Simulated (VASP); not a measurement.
Crystal: ZrSeS.

```xyz
3
Lattice="3.7500 0.0000 0.0000 -1.8750 3.2476 0.0000 0.0000 0.0000 6.2348" Properties=species:S:1:pos:R:3 pbc="T T T"
Zr    1.8750    1.0825    0.0780
Se    0.0000    2.1651    4.6972
S     0.0000    0.0000    1.4596
```

The cell comes from a database or a generator and needn't be the stable form of this composition.

```yaml
Program: VASP 6.6.1
Task: relaxation of cell and atoms
Functional: PBE
Dispersion: D3(BJ)
Potentials_or_basis: VASP PAW PBE potentials, release 64 (Zr_sv, Se, S)
Cutoff: 600 eV
k_mesh: 9 × 9 × 6
Occupations: gaussian, width 0.02 eV
Spin: no spin polarisation
```

At the start: pressure -1.8 GPa; volume 25.31 Å³/atom.

Question: Where does the relaxation end?

Answer: Over 11 steps the energy falls by 16.3 meV/atom and the volume is 23.09 Å³/atom (-8.8 %); space group P3m1 (No. 156, to 0.05 Å).

The path:
```csv
step,energy change (eV),largest force (eV/Å),pressure (GPa),volume (Å³)
1,0.0000,0.1637,-1.77,75.93
2,-0.0085,0.4897,1.48,72.89
3,-0.0127,0.3625,0.25,73.98
4,-0.0214,0.2387,0.02,73.50
5,-0.0244,0.1641,-0.23,72.98
6,-0.0320,0.0617,-0.20,72.20
7,-0.0403,0.2707,-0.02,70.45
8,-0.0471,0.1307,0.04,69.77
9,-0.0489,0.0195,0.13,69.19
10,-0.0489,0.0286,-0.18,69.40
11,-0.0490,0.0090,0.00,69.27
```

Final structure:
```
Zr Se S
1.0
     3.68626    0.00000    0.00000
    -1.84313    3.19239    0.00000
     0.00000    0.00000    5.88657
Zr Se S
1 1 1
Direct
  0.66667 0.33333 0.01357
  0.33333 0.66667 0.73363
  0.00000 0.00000 0.25279
```

Timing: the PBE+D3(BJ) cell relaxation behind this (3 atoms in its input) needed 21 min on one MPI rank of Intel Xeon Platinum 8488C (Sapphire Rapids). Launch command: `mpirun -np 1 vasp_std > vasp.out`. The host was shared with other jobs, which can slow a run.
